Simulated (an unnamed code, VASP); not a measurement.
## Cross-check of GeW between VASP and the unnamed code

Wanted: the spread between two codes on one cell, functional and k mesh. The cell is invented: As first built, before any earlier steps moved the atoms: it takes the MoWC2 structure with some of its atoms replaced by other elements, volume scaled by an estimate. It may not be a known or stable phase. The cell comes out of the VASP series on this material, whose earlier steps may have relaxed, scaled or displaced it; both programs get it as it stands.

Main program and level: unnamed code; plane waves, with VASP 6.6.1 beside it; relaxation of cell and atoms at RPBE with D3(BJ).

## 1. The starting structure

Symmetry: Pmm2, No. 25, orthorhombic system. The conventional cell has a = 3.090 Å, b = 3.180 Å, c = 5.511 Å, α = 90.00°, β = 90.00°, γ = 90.00°. Nearest to W lie 6 Ge at 2.40 to 2.41 Å. Nearest to W lie 6 Ge at 2.39 to 2.40 Å. Nearest to Ge lie 6 W at 2.39 to 2.40 Å. Nearest to Ge lie 6 W at 2.40 to 2.41 Å. As first built, before any earlier steps moved the atoms: sites of the MoWC2 structure (space group 25) filled with other elements, volume scaled by an estimate. Farther neighbours are not listed.

Structure file:

```cif
data_structure
_symmetry_space_group_name_H-M 'P 1'
_symmetry_Int_Tables_number 1
_cell_length_a 3.0902
_cell_length_b 3.1804
_cell_length_c 5.5112
_cell_angle_alpha 90.000
_cell_angle_beta 90.000
_cell_angle_gamma 90.000
_cell_volume 54.17
loop_
_atom_site_label
_atom_site_type_symbol
_atom_site_fract_x
_atom_site_fract_y
_atom_site_fract_z
_atom_site_occupancy
W1 W 0.50000 0.50000 0.16603 1
W2 W 0.50000 0.00000 0.66718 1
Ge3 Ge 0.00000 0.00000 0.99870 1
Ge4 Ge 0.00000 0.50000 0.50138 1
```

## 2. VASP: relaxation of cell and atoms, RPBE with D3(BJ)

The relaxed volume is the usual yardstick between codes: its relative difference is about their pressure difference at one cell divided by the bulk modulus.

Lines of VASP's logs that name or quote its potential files are left out.

The input, INCAR:

```
SYSTEM = GeW
PREC = Accurate
ENCUT = 520
EDIFF = 1E-06
NELM = 100
ISMEAR = -1
SIGMA = 0.05
LREAL = .FALSE.
ALGO = Normal
GGA = RP
IVDW = 12
LORBIT = 11
LWAVE = .FALSE.
LCHARG = .FALSE.
KPAR = 2
IBRION = 2
NSW = 60
ISIF = 3
EDIFFG = -0.01
```

The input, POSCAR:

```
GeW
1.0
    3.0902380000      0.0000000000      0.0000000000
    0.0000000000      3.1804320000      0.0000000000
    0.0000000000      0.0000000000      5.5111910000
W Ge
2 2
Direct
    0.5000000000      0.5000000000      0.1660300800
    0.5000000000      0.0000000000      0.6671848100
    0.0000000000      0.0000000000      0.9987038200
    0.0000000000      0.5000000000      0.5013832800
```

The input, KPOINTS:

```
Automatic mesh
0
Gamma
6 6 4
0 0 0
```

Potentials, in the order of the species: W and Ge_d (PBE family, release 64).

Launch:

```bash
> mpirun -np 2 vasp_std
```

Numbers of over 12 decimals in the logs are rounded to 6 here.

The log of the run:

```text
[banner, memory and clock lines left out]
running    2 mpi-ranks, on    1 nodes
 distrk:  each k-point on    1 cores,    2 groups
 distr:  one band on    1 cores,    1 groups

 POSCAR found type information on POSCAR W Ge
 POSCAR found :  2 types and       4 ions
|                                                                             |
|               ----> ADVICE to this user running VASP <----                  |
|                                                                             |
|     You enforced a specific xc type in the INCAR file but a different       |
|     [... a line on the potential file left out ...]
|     I HOPE YOU KNOW WHAT YOU ARE DOING!                                     |
|                                                                             |

 LDA part: xc-table for (Slater+PW92), standard interpolation
 POSCAR, INCAR and KPOINTS ok, starting setup
 FFT: planning ... GRIDC
 FFT: planning ... GRID_SOFT
 FFT: planning ... GRID
 WAVECAR not read
 entering main loop
       N       E                     dE             d eps       ncg     rms          rms(c)
DAV:   1     0.318740705053E+03    0.31874E+03   -0.19945E+04  2720   0.435E+03
DAV:   2     0.210155164098E+02   -0.29773E+03   -0.29286E+03  2320   0.805E+02
DAV:   3    -0.294497224879E+02   -0.50465E+02   -0.49961E+02  2816   0.192E+02
DAV:   4    -0.313222608135E+02   -0.18725E+01   -0.18620E+01  2864   0.441E+01
DAV:   5    -0.313625674623E+02   -0.40307E-01   -0.40295E-01  2872   0.693E+00    0.375E+01
DAV:   6    -0.300252353367E+02    0.13373E+01   -0.35326E+00  3144   0.101E+01    0.173E+01
DAV:   7    -0.297737502249E+02    0.25149E+00   -0.60745E-01  3208   0.693E+00    0.360E+00
DAV:   8    -0.297551413331E+02    0.18609E-01   -0.14605E-01  3760   0.304E+00    0.828E-01
DAV:   9    -0.297478377830E+02    0.73036E-02   -0.57948E-02  3552   0.190E+00    0.218E-01
DAV:  10    -0.297477546901E+02    0.83093E-04   -0.44908E-03  3016   0.107E+00    0.929E-02
DAV:  11    -0.297477399381E+02    0.14752E-04   -0.33171E-04  2944   0.193E-01    0.603E-02
DAV:  12    -0.297477415629E+02   -0.16248E-05   -0.58751E-05  2872   0.127E-01    0.230E-02
DAV:  13    -0.297477387895E+02    0.27734E-05   -0.65369E-06  2824   0.825E-02    0.242E-03
DAV:  14    -0.297477391436E+02   -0.35411E-06   -0.98210E-07  1408   0.122E-02
   1 F= -.45184304E+02 E0= -.45179989E+02  d E =-.451843E+02
[... from here on, the cycles between the ionic steps are left out ...]
   2 F= -.44666645E+02 E0= -.44661834E+02  d E =0.517659E+00
   8 F= -.46371702E+02 E0= -.46359130E+02  d E =0.934778E-01
   9 F= -.46483608E+02 E0= -.46478044E+02  d E =-.184276E-01
  10 F= -.46484010E+02 E0= -.46478842E+02  d E =-.188302E-01
  11 F= -.46488175E+02 E0= -.46483994E+02  d E =-.416453E-02
  12 F= -.46489307E+02 E0= -.46484959E+02  d E =-.529615E-02
  13 F= -.46489301E+02 E0= -.46484934E+02  d E =-.529033E-02
  14 F= -.46489518E+02 E0= -.46485140E+02  d E =-.217790E-03
  15 F= -.46489509E+02 E0= -.46485128E+02  d E =-.208563E-03
  16 F= -.46489602E+02 E0= -.46485273E+02  d E =-.929189E-04
 trial-energy change:   -0.000093  1 .order   -0.000042   -0.000213    0.000129
 step:   0.6145(harm=  0.4922)  dis= 0.00055  next Energy=   -46.489616 (dE=-0.107E-03)
 bond charge predicted
       N       E                     dE             d eps       ncg     rms          rms(c)
DAV:   1    -0.309039869908E+02   -0.52138E-02   -0.15526E-03  3288   0.522E-01    0.495E-02
DAV:   2    -0.309039571120E+02    0.29879E-04   -0.78255E-05  3136   0.148E-01    0.301E-02
DAV:   3    -0.309039461763E+02    0.10936E-04   -0.51324E-05  3440   0.876E-02    0.126E-02
DAV:   4    -0.309039422691E+02    0.39071E-05   -0.28545E-05  2952   0.576E-02    0.547E-03
DAV:   5    -0.309039420022E+02    0.26694E-06   -0.12470E-06  1264   0.154E-02
  17 F= -.46489629E+02 E0= -.46485289E+02  d E =-.119620E-03
 curvature:  -0.27 expect dE=-0.671E-05 dE for cont linesearch -0.173E-06
 trial: gam= 0.08231 g(F)=  0.100E-04 g(S)=  0.153E-04 ort =-0.151E-04 (trialstep = 0.755E+00)
 search vector abs. value=  0.252E-04
 reached required accuracy - stopping structural energy minimisation
```

Hardware: 2 MPI ranks of Intel Xeon Platinum 8375C at 2.90GHz (Ice Lake), shared host.

From OUTCAR (step 2):

```text
ion  position               nearest neighbor table
   1  0.500  0.500  0.166-   3 2.40   3 2.40   3 2.40   3 2.40   4 2.41   4 2.41   2 3.18   2 3.18
                             2 3.19   2 3.19
   2  0.500  0.000  0.667-   3 2.39   3 2.39   4 2.40   4 2.40   4 2.40   4 2.40   1 3.18   1 3.18
                             1 3.19   1 3.19
   3  0.000  0.000  0.999-   2 2.39   2 2.39   1 2.40   1 2.40   1 2.40   1 2.40
   4  0.000  0.500  0.501-   2 2.40   2 2.40   2 2.40   2 2.40   1 2.41   1 2.41

  LATTYP: Found a simple orthorhombic cell.
 ALAT       =     3.0902380000
 B/A-ratio  =     1.0291867487
 C/A-ratio  =     1.7834195942

 Subroutine GETGRP returns: Found  4 space group operations
 (whereof  4 operations were pure point group operations)

The static configuration has the point symmetry C_2v.

 Found     48 irreducible k-points:

   k-points           NKPTS =     48   k-points in BZ     NKDIM =     48   number of bands    NBANDS=     24

   dimension x,y,z NGX =    24 NGY =   24 NGZ =   42
   dimension x,y,z NGXF=    48 NGYF=   48 NGZF=   84

   ENCUT  =  520.0 eV  38.22 Ry    6.18 a.u.   5.75  5.91 10.25*2*pi/ulx,y,z

   NELECT =      40.0000    total number of electrons

 k-points in reciprocal lattice and weights: Automatic mesh
   0.00000000  0.00000000  0.00000000       0.007
   0.16666667  0.00000000  0.00000000       0.014
   0.33333333  0.00000000  0.00000000       0.014
   0.50000000  0.00000000  0.00000000       0.007
   0.00000000  0.16666667  0.00000000       0.014
   0.16666667  0.16666667  0.00000000       0.028
   0.33333333  0.16666667  0.00000000       0.028
   0.50000000  0.16666667  0.00000000       0.014
   0.00000000  0.33333333  0.00000000       0.014
[...]
0.33333333  0.50000000  0.50000000       0.014
   0.50000000  0.50000000  0.50000000       0.007

 Edisp (eV)  -15.59083

 average (electrostatic) potential at core
       1 -35.2792       2 -35.2783       3 -69.5061       4 -69.5064

 E-fermi :  10.2103

 k-point     1 :       0.0000    0.0000    0.0000
  band No.  band energies     occupation
    ...
     15       5.0687      2.00000
     16       6.1201      2.00000
     17       8.0340      2.00000
     18       8.7010      2.00000
     19       8.8672      2.00000
     20      10.7625      0.00003
     21      11.7673      0.00000
     22      11.8364      0.00000
     23      13.3391      0.00000
     24      14.6287      0.00000

 k-point     2 :       0.1667    0.0000    0.0000
  band No.  band energies     occupation
    ...
     16       6.7173      2.00000
     17       8.1106      2.00000
     18       8.8050      2.00000
     19       8.9724      2.00000
     20       9.8351      1.99890
     21      11.4859      0.00000
     22      11.5692      0.00000
     23      13.1823      0.00000
     24      14.3347      0.00000

 k-point     3 :       0.3333    0.0000    0.0000
  band No.  band energies     occupation
    ...
     16       8.1969      2.00000
     17       8.3553      2.00000
     18       8.8186      2.00000
     19       9.0433      2.00000
     20       9.2131      2.00000
     21      10.9748      0.00000
     22      11.0795      0.00000
     23      11.1866      0.00000
     24      14.5089      0.00000

 Edisp (eV)  -15.58569

  Total       0.00625     0.00573     0.03461     0.00000     0.00000     0.00000
  in kB       0.18390     0.16876     1.01860     0.00000     0.00000     0.00000
  external pressure =        0.46 kB  Pullay stress =        0.00 kB

  energy-cutoff  :      520.00
  volume of cell :       54.44
      direct lattice vectors                 reciprocal lattice vectors
     3.751887159  0.000000000  0.000000000     0.266532536  0.000000000  0.000000000
     0.000000000  2.881668867  0.000000000     0.000000000  0.347021135  0.000000000
     0.000000000  0.000000000  5.034868573     0.000000000  0.000000000  0.198614916

 POSITION                                       TOTAL-FORCE (eV/Angst)
 -----------------------------------------------------------------------------------
      1.87594      1.44083      0.84340         0.000000      0.000000      0.005953
      1.87594      0.00000      3.36105         0.000000      0.000000     -0.003938
      0.00000      0.00000      5.03000         0.000000      0.000000      0.007781
      0.00000      1.44083      2.51341         0.000000      0.000000     -0.009796
 -----------------------------------------------------------------------------------
    total drift:                                0.000000      0.000000      0.000561

  FREE ENERGIE OF THE ION-ELECTRON SYSTEM (eV)
  ---------------------------------------------------
  free  energy   TOTEN  =       -46.4896288759 eV

  energy  without entropy=      -46.4809492807  energy(sigma->0) =      -46.48528908

 reached required accuracy - stopping structural energy minimisation

 total charge
# of ion       s       p       d       tot
------------------------------------------
    1        0.613   0.716   4.538   5.867
    2        0.613   0.717   4.539   5.868
    3        1.137   1.477  10.155  12.769
    4        1.137   1.477  10.155  12.769
--------------------------------------------------
tot          3.501   4.387  29.386  37.273

[... 3 further parts left out ...]
```

The data set W keeps the semicore shell frozen, which is cheaper and a little less accurate. The run keeps the 4 symmetry operations of its start, so it cannot find a distortion of lower symmetry.

(Continued in part 2 of 2.)

[Lines on the potential files, build, host, timing and source positions are cut from VASP's logs without a mark.]

[Logs are printed without paths, hosts, clocks, repeated set-up lines and the standing remarks that a program may print on its own settings, such as how far it seeks lower states.]

[Hosts, paths, dates, database ids (printed as entryN), source tags and the programs' standing remarks are cut or masked in the printed files.]
